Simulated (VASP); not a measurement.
PdPt:

```
Pt Pd
1.0
     1.38340    0.79871    4.56037
    -1.38340    0.79871    4.56037
     0.00000   -1.59741    4.56037
Pt Pd
1 1
Cartesian
  0.0000 0.0000 6.8406
  0.0000 0.0000 0.0000
```

The cell comes from a database or a generator and needn't be the stable form of this composition.

* Program: VASP 6.6.1
* Task: relaxation of cell and atoms
* Functional: PBEsol
* Potentials or basis: VASP PAW PBE potentials, release 64 (Pt, Pd)
* Cutoff: 600 eV
* k mesh: 11 × 11 × 11
* Occupations: fermi-dirac, width 0.05 eV
* Spin: no spin polarisation

At the start: pressure -6.2 GPa; volume 15.12 Å³/atom.

**Question.** Where does the relaxation end?

**Answer.** Over 6 steps the energy falls by 8.4 meV/atom and the volume is 14.72 Å³/atom (-2.6 %); space group R-3m (No. 166, to 0.05 Å).

The path:
| step | energy change (eV) | largest force (eV/Å) | pressure (GPa) | volume (Å³) |
| --- | --- | --- | --- | --- |
| 1 | 0.0000 | 0.0000 | -6.15 | 30.23 |
| 2 | 0.0678 | 0.0000 | 17.18 | 27.76 |
| 3 | -0.0160 | 0.0000 | -0.05 | 29.45 |
| 4 | -0.0160 | 0.0000 | 0.08 | 29.43 |
| 5 | -0.0167 | 0.0000 | 0.06 | 29.43 |
| 6 | -0.0167 | 0.0000 | 0.04 | 29.43 |

Final structure:
```cif
data_structure
_symmetry_space_group_name_H-M 'P 1'
_symmetry_Int_Tables_number 1
_cell_length_a 4.7624
_cell_length_b 4.7624
_cell_length_c 4.7624
_cell_angle_alpha 33.580
_cell_angle_beta 33.580
_cell_angle_gamma 33.580
_cell_volume 29.43
loop_
_atom_site_label
_atom_site_type_symbol
_atom_site_fract_x
_atom_site_fract_y
_atom_site_fract_z
_atom_site_occupancy
Pt1 Pt 0.50000 0.50000 0.50000 1
Pd1 Pd 0.00000 0.00000 0.00000 1
```

Caveat: the PAW data sets were made with another functional, which shifts forces and pressure a little.

Timing: the PBEsol cell relaxation behind this (2 atoms in its input) needed 12 min of wall time on one MPI rank of AMD EPYC 7R43 (Zen 3). Command: `mpirun -np 1 vasp_std > vasp.out`. The host was shared with other jobs, which can slow a run.
